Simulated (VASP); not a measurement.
A run of VASP 6.6.1 is set up as follows.

The input INCAR:

```
ALGO = Fast
EDIFF = 1E-6
ENCUT = 520
GGA = PE
ISIF = 2
ISMEAR = 0
LASPH = True
LCHARG = True
LELF = True
LREAL = False
LVHAR = True
LWAVE = False
NBANDS = 21
NELM = 100
PREC = Accurate
SIGMA = 0.02
```

The input KPOINTS:

```
k-points
0
Gamma
  12 12 6
```

POSCAR

```
AlGaN2
1.0
    3.0232142247      0.0000000000      0.0000000000
   -1.5116071123      2.7069520469     -0.0173239701
    0.0000000000     -0.0324162441      5.0388401104
Al Ga N
1 1 2
Direct
    0.0004669006      0.0009338012      1.0063665849
    0.6644838431      0.3289676763      0.4925383946
    0.6682259907      0.3364519714      0.1053215680
    0.0001566056      0.0003132111      0.6321734625
```

Potentials or basis: VASP PAW PBE potentials, release 64 (Al, Ga_d, N).

Run with:

```console
$ cat potpaw_PBE.64/Al/POTCAR potpaw_PBE.64/Ga_d/POTCAR potpaw_PBE.64/N/POTCAR > POTCAR
$ mpirun -np 1 vasp_std > vasp.out
```

Q: Estimate the pressure.

A: 18.2 GPa.

Q: Predict the band gap on the k mesh.

A: 2.98 eV, direct.

Q: Predict the largest force.

A: 1.193 eV/Å.

Stress tensor (GPa, compression positive):
```
27.47  0.00  0.00
 0.00 14.09  1.17
 0.00  1.17 13.03
```

Caveat: so large a pressure means that the cell lies far from this level's equilibrium, or that cutoff or potentials fall short; forces of over 1 eV/Å show positions far from the minimum, so gaps and moduli don't describe the material at rest. A k mesh can miss the band edges.

Timing: the PBE single point behind this (4 atoms in its input) took 79 s (wall time) on one MPI rank of Intel Xeon 6975P-C (Granite Rapids). The host was shared with other jobs.
